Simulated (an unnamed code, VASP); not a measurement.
# Si53Ge13 (amorphous Si0.8Ge0.2): VASP beside the unnamed code

Wanted: the spread between two codes on one cell, functional and k mesh. The cell is taken from a series of runs on this material, whose earlier steps may have relaxed, scaled, displaced or heated it; both programs get it as it stands.

Main program and level: unnamed code; plane waves, with VASP 6.6.1 beside it; PBE.

**1. Starting point**

The cell holds 132 atoms: 106 Si and 26 Ge. Its edges and angles: a = 14.027 Å, b = 14.027 Å, c = 14.027 Å, α = 90.0°, β = 90.0°, γ = 90.0°. As first built, before any earlier steps moved the atoms or strained the cell (in the runner's words): 132 atoms (106 Si, 26 Ge) placed at random at 2.93 g/cm^3, melted at 3500 K for 10 ps at fixed volume with the Tersoff potential (Tersoff, Phys. Rev. B 39, 5566 (1989)). Quenched from 3500 K to 500 K at 5 K/ps and fixed volume, annealed at 1000 K for 20 ps, held 5 ps.

**2. VASP: single point, PBE**

A single point takes one fixed geometry, so differences don't come from the geometry; what else differs is listed under the comparison.

Lines of VASP's logs that name or quote its potential files are left out.

Contents of INCAR:

```
SYSTEM = Si53Ge13
PREC = Accurate
ENCUT = 500
EDIFF = 1E-06
NELM = 120
ISMEAR = 0
SIGMA = 0.05
LREAL = Auto
ALGO = Normal
GGA = PE
NBANDS = 486
LORBIT = 11
LWAVE = .FALSE.
LCHARG = .FALSE.
ISIF = 2
LASPH = .TRUE.
GGA_COMPAT = .FALSE.
```

Contents of POSCAR:

```
Si53Ge13
1.0
   14.0275000000      0.0000000000      0.0000000000
    0.0000000000     14.0275000000      0.0000000000
    0.0000000000      0.0000000000     14.0275000000
Si Ge
106 26
Direct
    0.7398200000      0.0932600000      0.3205900000
    0.5576900000      0.6075800000      0.6825800000
    0.9126800000      0.9319900000      0.5091600000
    0.5745100000      0.3188900000      0.8117100000
    0.4614800000      0.4630800000      0.2595300000
    0.5958100000      0.3232300000      0.0987800000
    0.5122100000      0.8268500000      0.1086700000
    0.2732700000      0.8064800000      0.4331400000
    0.7994600000      0.1464300000      0.9973000000
    0.3856400000      0.9257400000      0.0457800000
    0.7997400000      0.8217900000      0.5441800000
    0.6660800000      0.9151500000      0.4898300000
    0.9435500000      0.4514000000      0.2821000000
    0.1638900000      0.5755200000      0.1209100000
    0.4973000000      0.4928300000      0.4256600000
    0.5491000000      0.6513600000      0.4065000000
    0.8175700000      0.1826700000      0.8354500000
    0.9011600000      0.6886300000      0.8347800000
    0.4922000000      0.0616500000      0.0041500000
    0.3416600000      0.2681700000      0.6222600000
    0.2049200000      0.8599600000      0.2826400000
    0.8406500000      0.0748600000      0.5828200000
    0.5876800000      0.1137300000      0.2447000000
    0.7129400000      0.6320200000      0.7164600000
    0.3166800000      0.6249100000      0.7806600000
    0.4761000000      0.6409800000      0.8312000000
    0.6511800000      0.0286500000      0.8015400000
    0.3783400000      0.8725300000      0.8923900000
    0.0804200000      0.0259900000      0.9982200000
    0.0397700000      0.2773100000      0.7099600000
[... 96 atom lines left out ...]
    0.2906600000      0.3397000000      0.4758200000
    0.1539900000      0.0246200000      0.5711300000
    0.0586400000      0.0781600000      0.3085500000
    0.0576900000      0.3277100000      0.2767100000
    0.0590500000      0.5385100000      0.3692200000
    0.6541600000      0.4013000000      0.3805800000
```

Contents of KPOINTS:

```
Automatic mesh
0
Gamma
1 1 1
0 0 0
```

Potentials, in the order of the species: Si and Ge_d (PBE family, release 64).

The run is started by

```sh
> export OMP_NUM_THREADS=3
> mpirun -np 1 vasp_gam
```

Numbers of over 12 decimals in the logs are rounded to 6 here.

Output:

```text
[banner, memory and clock lines left out]
running    1 mpi-ranks, on    1 nodes
[...]
Offloading initialized ...    1 GPUs detected
[...]
LDA part: xc-table for (Slater+PW92), standard interpolation
 POSCAR, INCAR and KPOINTS ok, starting setup
[...]
entering main loop
       N       E                     dE             d eps       ncg     rms          rms(c)
DAV:   1     0.146836750100E+05    0.14684E+05   -0.26890E+05  1076   0.276E+03
DAV:   2     0.253915432666E+04   -0.12145E+05   -0.11771E+05   972   0.748E+02
DAV:   3    -0.223439560677E+03   -0.27626E+04   -0.25780E+04  1122   0.241E+02
DAV:   4    -0.641605282903E+03   -0.41817E+03   -0.39656E+03  1240   0.924E+01
[...]
DAV:  17    -0.654611009962E+03   -0.10617E-04   -0.21712E-05  1032   0.106E-02    0.498E-03
DAV:  18    -0.654611012247E+03   -0.22846E-05   -0.24060E-06   872   0.464E-03    0.221E-03
DAV:  19    -0.654611012982E+03   -0.73510E-06   -0.10482E-06   680   0.338E-03
   1 F= -.65461101E+03 E0= -.65458316E+03  d E =-.557093E-01
```

From OUTCAR (step 2):

```text
  FREE ENERGIE OF THE ION-ELECTRON SYSTEM (eV)
  ---------------------------------------------------
  free  energy   TOTEN  =      -654.6110129817 eV

  energy  without entropy=     -654.5553037021  energy(sigma->0) =     -654.58315834
```

The gap is under twice the smearing width, so the edge states are partly filled and the run can't tell a small gap from a semimetal.

**3. The unnamed code: single point, PBE**

The unnamed code runs on its default PAW (the set named soft_2) files.

The same cell, functional, mesh and smearing now go to the unnamed code, which takes its cutoff from its data sets.

Contents of input.yaml:

```yaml
crystal:
  lattice:
    - [14.0275, 0.0, 0.0]
    - [0.0, 14.0275, 0.0]
    - [0.0, 0.0, 14.0275]
  atoms:
    - { symbol: Si, position: [0.73982, 0.09326, 0.32059] }
    - { symbol: Si, position: [0.55769, 0.60758, 0.68258] }
    - { symbol: Si, position: [0.91268, 0.93199, 0.50916] }
    - { symbol: Si, position: [0.57451, 0.31889, 0.81171] }
    - { symbol: Si, position: [0.46148, 0.46308, 0.25953] }
    - { symbol: Si, position: [0.59581, 0.32323, 0.09878] }
    - { symbol: Si, position: [0.51221, 0.82685, 0.10867] }
    - { symbol: Si, position: [0.27327, 0.80648, 0.43314] }
    - { symbol: Si, position: [0.79946, 0.14643, 0.9973] }
    - { symbol: Si, position: [0.38564, 0.92574, 0.04578] }
    - { symbol: Si, position: [0.79974, 0.82179, 0.54418] }
    - { symbol: Si, position: [0.66608, 0.91515, 0.48983] }
    - { symbol: Si, position: [0.94355, 0.4514, 0.2821] }
    - { symbol: Si, position: [0.16389, 0.57552, 0.12091] }
    - { symbol: Si, position: [0.4973, 0.49283, 0.42566] }
    - { symbol: Si, position: [0.5491, 0.65136, 0.4065] }
    - { symbol: Si, position: [0.81757, 0.18267, 0.83545] }
    - { symbol: Si, position: [0.90116, 0.68863, 0.83478] }
    - { symbol: Si, position: [0.4922, 0.06165, 0.00415] }
    - { symbol: Si, position: [0.34166, 0.26817, 0.62226] }
    - { symbol: Si, position: [0.20492, 0.85996, 0.28264] }
    - { symbol: Si, position: [0.84065, 0.07486, 0.58282] }
    - { symbol: Si, position: [0.58768, 0.11373, 0.2447] }
    - { symbol: Si, position: [0.71294, 0.63202, 0.71646] }
    - { symbol: Si, position: [0.31668, 0.62491, 0.78066] }
    - { symbol: Si, position: [0.4761, 0.64098, 0.8312] }
    - { symbol: Si, position: [0.65118, 0.02865, 0.80154] }
    - { symbol: Si, position: [0.37834, 0.87253, 0.89239] }
    - { symbol: Si, position: [0.08042, 0.02599, 0.99822] }
    - { symbol: Si, position: [0.03977, 0.27731, 0.70996] }
[... 96 atom lines left out ...]
    - { symbol: Ge, position: [0.29066, 0.3397, 0.47582] }
    - { symbol: Ge, position: [0.15399, 0.02462, 0.57113] }
    - { symbol: Ge, position: [0.05864, 0.07816, 0.30855] }
    - { symbol: Ge, position: [0.05769, 0.32771, 0.27671] }
    - { symbol: Ge, position: [0.05905, 0.53851, 0.36922] }
    - { symbol: Ge, position: [0.65416, 0.4013, 0.38058] }
kpoints:
  mp_grid: { grid: [1, 1, 1] }
hamiltonian:
  xc: pbe
scf:
  occupations: { method: gaussian, width: 0.05 }
output:
  forces: true
  stress: true
  populations: true
  dos:
    method: { smearing: { sigma: 0.15 } }
    de: 0.1
    projected: { site_lists: { Ge: [Ge], Si: [Si] } }
  eigenvalues: true
  write_density: true
  write_potential: true
  volumetric_format: npy
  elf: true
```

The run is started by

```sh
> dft run input.yaml --threads 4 --pin off --max-ram 15872MiB --backend cpu --events-out ev --progress --plain --runs-dir out
```

Output:

```text
Engine: dft, aarch64-unknown-linux-gnu
Pseudopotentials: kind: paw
Pseudopotential: Si, paw, valence charge 4, recommended cutoff 420 eV (normal), Si.paw
Pseudopotential: Ge, paw, valence charge 14, recommended cutoff 420 eV (normal), Ge.paw
Functional definition: PBE
  parameter kappa = 0.804
  parameter beta = 0.066725
  exchange = pbe_x(kappa = kappa, mu = beta*pi^2/3)
  correlation = pbe_c(beta = beta)
Crystal: 132 atoms, lattice volume = 2760.202 Å³
Basis set: ecut = 420 eV, 54171 PW (Γ), exchange–correlation on 192×192×192 points (8 copies of the dense FFT grid, shifted against one another)
Bands: 526, of which v1, the nominal top of the filled ones, is band 394 counted from 1 (393 counted from 0)
Symmetry: 1 space group operations
Space group: P1 (ITA 1), of the structure as read, at distance tolerance 1.4e-4 Å
k-points: 1
Non-local potential: Si, projectors of the file, l = 0: 2, l = 1: 2, l = 2: 2
Non-local potential: Ge, projectors of the file, l = 0: 2, l = 1: 2, l = 2: 3, l = 3: 1
PAW form: soft (Blöchl's): semilocal exchange-correlation on the pseudo side does not see the compensation charge
PAW one-centre angular grid: Si, 110 points (default); XC on 64 Gauss nodes
PAW one-centre angular grid: Ge, 590 points (default); XC on 64 Gauss nodes
Initial density: superposition of atomic densities (neutral atoms: chi_scale 0, normalization atom), corrected by the library's trained network
Initial wavefunctions: pseudopotential atomic-orbital guess
Functional: x = pbe(κ = 0.804, μ = 0.219515), c = pbe(β = 0.066725)
SCF iter   1: F=—  HF=-179027.765309 eV  |F-HF|=—  |Δ(HF+E_count)|=         —  Δρ=3.55e-3  dr2=1.54e0  ethr=1.77e-3  ⟨swp⟩=6.0  Hψ=2205  notcnv=0  defer=41
preconditioner: auto → Kerker (q_TF=auto, 2.214 Å⁻¹)  [metal: Δε(μ)=0.023 eV  Ē_g=7.565 eV  σ=0.050 eV  W_gap=0.26  n_scr=484 (ndim 8)  ℏωp=16.2 eV  f_vac=0.006  D(μ)=42.82/eV (n_scr^D=202)]
SCF iter   2: F=—  HF=-179027.634045 eV  |F-HF|=—  |Δ(HF+E_count)|=   1.31e-1  Δρ=2.12e-3  dr2=5.87e-1  ethr=1.95e-4  ⟨swp⟩=1.0  Hψ=605  notcnv=0  defer=72
SCF iter   3: F=—  HF=-179027.574612 eV  |F-HF|=—  |Δ(HF+E_count)|=   5.94e-2  Δρ=7.24e-4  dr2=3.27e-2  ethr=7.45e-5  ⟨swp⟩=2.0  Hψ=695  notcnv=0  defer=72
SCF iter   4: F=—  HF=-179027.565144 eV  |F-HF|=—  |Δ(HF+E_count)|=   9.47e-3  Δρ=3.16e-4  dr2=1.42e-2  ethr=4.15e-6  ⟨swp⟩=2.0  Hψ=801  notcnv=0  defer=72
SCF iter   5: F=—  HF=-179027.565103 eV  |F-HF|=—  |Δ(HF+E_count)|=   4.14e-5  Δρ=1.34e-4  dr2=3.56e-3  ethr=1.80e-6  ⟨swp⟩=2.0  Hψ=429  notcnv=0  defer=72
SCF iter   6: F=—  HF=-179027.565290 eV  |F-HF|=—  |Δ(HF+E_count)|=   1.87e-4  Δρ=5.66e-5  dr2=5.25e-4  ethr=4.52e-7  ⟨swp⟩=2.0  Hψ=687  notcnv=0  defer=72
SCF iter   7: F=—  HF=-179027.565434 eV  |F-HF|=—  |Δ(HF+E_count)|=   1.44e-4  Δρ=3.83e-5  dr2=1.23e-4  ethr=6.66e-8  ⟨swp⟩=2.0  Hψ=802  notcnv=0  defer=72
SCF iter   8: F=—  HF=-179027.565397 eV  |F-HF|=—  |Δ(HF+E_count)|=   3.72e-5  Δρ=1.74e-5  dr2=4.44e-5  ethr=1.57e-8  ⟨swp⟩=2.0  Hψ=802  notcnv=0  defer=72
SCF iter   9: F=—  HF=-179027.565746 eV  |F-HF|=—  |Δ(HF+E_count)|=   3.49e-4  Δρ=6.73e-6  dr2=7.62e-6  ethr=5.63e-9  ⟨swp⟩=2.0  Hψ=921  notcnv=0  defer=119
SCF iter  10: F=—  HF=-179027.565748 eV  |F-HF|=—  |Δ(HF+E_count)|=   1.88e-6  Δρ=3.11e-6  dr2=1.13e-6  ethr=9.67e-10  ⟨swp⟩=2.0  Hψ=801  notcnv=0  defer=119
SCF iter  11: F=—  HF=-179027.565748 eV  |F-HF|=—  |Δ(HF+E_count)|=   3.45e-7  Δρ=2.43e-6  dr2=4.38e-7  ethr=1.44e-10  ⟨swp⟩=2.0  Hψ=802  notcnv=0  defer=119
SCF iter  12: F=—  HF=-179027.565748 eV  |F-HF|=—  |Δ(HF+E_count)|=   5.47e-8  Δρ=9.83e-7  dr2=1.19e-7  ethr=5.56e-11  ⟨swp⟩=2.0  Hψ=802  notcnv=0  defer=119
SCF iter  13: F=-179027.565748 eV  HF=-179027.565748 eV  |F-HF|=1.64e-8  |Δ(HF+E_count)|=   2.37e-8  Δρ=5.14e-7  dr2=3.69e-8  ethr=1.27e-11  ⟨swp⟩=17.0  Hψ=4101  notcnv=0
SCF 1 converged in 13 iterations: F = -179027.565748 eV  dr2 = 3.69e-8
  greatest PAW one-centre occupation: 0.998 electrons in one spin orbital (limit 2), on the Ge atom at site 115 (counted from 0), in its partial waves of l = 2
SCF converged after 13 iterations
Free energy (F): -179027.565748 eV
Harris-Foulkes:  -179027.565748 eV  (|F-HF|=1.64e-8)
Internal energy: -179027.510031 eV  (E = F + TS)
E sigma→0 (E₀):  -179027.537890 eV
Entropy (-TS):   -0.055717 eV (-0.422 meV/atom)
Fermi energy:    6.782165 eV
--- Per-component energies (eV) ---
  E_band       = -3852.443333
  E_kinetic    = 7113.694913
  E_local      = -87983.559621  (includes V_loc(G=0)·N_el)
  E_nonlocal   = 13604.578142
  E_hartree    = 39188.793831
  E_xc         = -7791.264733
  E_vxc        = -6602.779366  (∫ρ·V_xc dr)
  E_paw        = -106841.703281  (= ΣΔE_a)
  E_vpaw       = -8361.958565  (= ΣTr[D̂ρ^β])
  E_aug_tail   = 0.008667  (compensation charges beyond the density's cutoff)
  E_ewald      = -36318.057950
  E_smearing   = -0.055717  (= −TS)
[...]
atom 125  Ge    -0.23607839     0.69822924     1.38262552
  atom 126  Ge    -0.87044002    -0.52963242    -0.27132411
  atom 127  Ge     0.38668684     1.07965423     0.16722993
  atom 128  Ge     0.44577290     0.13379410     0.72996921
  atom 129  Ge    -0.50549261     0.61759985     0.75620819
  atom 130  Ge     0.92928588    -0.42381840    -0.37868876
  atom 131  Ge    -0.01906956     0.92503716     0.24656621
  atom 132  Ge    -0.04581691    -0.41199502    -1.27546056
  max |Σ_I F_I| component: 1.70e-5 eV/Å
--- Stress (GPa, compression-positive) ---
        0.642706       0.065332      -0.167438
        0.065332       0.214467      -0.580031
       -0.167438      -0.580031      -0.128765
  P = ⅓ Tr σ = 0.2428 GPa (2.428 kbar)
--- Band table (eV) ---
  k-point 0: bands = [... 390 lower, 6.5288, 6.6039, 6.6489, 6.7723, 6.7927, 6.8672, 6.9351, 6.9434, ... 128 higher]
--- Löwdin populations: 132 sites ---
  site symbol       q [e]
     0     Si      3.9047
     1     Si      3.9571
     2     Si      3.9219
     3     Si      3.9472
     4     Si      3.8764
     5     Si      3.9281
     6     Si      3.9420
     7     Si      3.9574
     8     Si      3.9336
     9     Si      3.9544
    10     Si      3.9664
    11     Si      3.9510
    12     Si      3.9231
    13     Si      3.8831
    14     Si      3.9905
    15     Si      3.9454
    16     Si      3.9293
    17     Si      4.0167
    18     Si      3.9332
    19     Si      3.9487
    20     Si      3.9556
    21     Si      3.9593
    22     Si      4.0238
    23     Si      3.9318
[...]
124     Ge     13.9141
   125     Ge     14.0163
   126     Ge     14.0430
   127     Ge     13.9971
   128     Ge     13.9873
   129     Ge     13.9734
   130     Ge     14.0480
   131     Ge     14.0416
  spilling = 0.007002 (of n_electrons = 788.000000)
```

Wall time 90 s (4 threads of Arm Neoverse V1, shared host); peak memory 3.8 GiB.

Reading the cycles: dr2 is the Hartree energy of the density residual (eV), the measure of convergence; HF is the Harris–Foulkes estimate of the energy, which meets the free energy F at convergence.

**4. Comparison**

Known differences besides the potentials themselves: the cutoff is 420 eV in the unnamed code and 500 eV in VASP (PREC = Accurate, projectors in real space). Total energies have different zeros and are not compared.

Compared:

| quantity | unnamed code | VASP | difference |
| --- | --- | --- | --- |
| pressure (GPa) | 0.24 | 0.15 | +0.09 |

Forces on 8 of the 132 atoms, those with the largest forces and the largest differences (eV/Å; atoms numbered as in POSCAR):

| atom | unnamed code x, y, z | VASP x, y, z |
| --- | --- | --- |
| Si25 | -0.203, 0.007, -0.633 | -0.204, 0.009, -0.622 |
| Si55 | 0.878, -1.006, 1.149 | 0.877, -1.002, 1.149 |
| Si59 | -1.272, -1.327, -0.924 | -1.269, -1.323, -0.922 |
| Si66 | -0.787, -1.674, -0.690 | -0.777, -1.671, -0.686 |
| Si70 | -1.625, 0.609, 0.272 | -1.622, 0.610, 0.267 |
| Si92 | 1.288, 1.676, 1.840 | 1.279, 1.674, 1.830 |
| Si101 | -0.508, 1.566, 0.014 | -0.503, 1.565, 0.016 |
| Ge113 | -1.019, -0.020, -1.567 | -1.007, -0.019, -1.554 |

The forces differ by 3.5 meV/Å r.m.s., which is 0.6 % of the r.m.s. force of 0.606 eV/Å (both taken over all components).

**5. What came out**

* r.m.s. force difference (single point, PBE): 0.58 % of the r.m.s. force

What this shows: The r.m.s. force difference is 0.58 % of the r.m.s. force (single point, PBE), within the 3 % picked in this series as the mark of a large difference. Such differences can come from data sets, numerical settings and the points named under the comparisons, not from the functional's error against experiment.

[Lines on the potential files, build, host, timing and source positions are cut from VASP's logs without a mark.]

[Logs are printed without paths, hosts, clocks, repeated set-up lines and the standing remarks that a program may print on its own settings, such as how far it seeks lower states.]

[Hosts, paths, dates, database ids (printed as entryN), source tags and the programs' standing remarks are cut or masked in the printed files.]

[VASP runs that did not converge can be left out without a line of their own.]
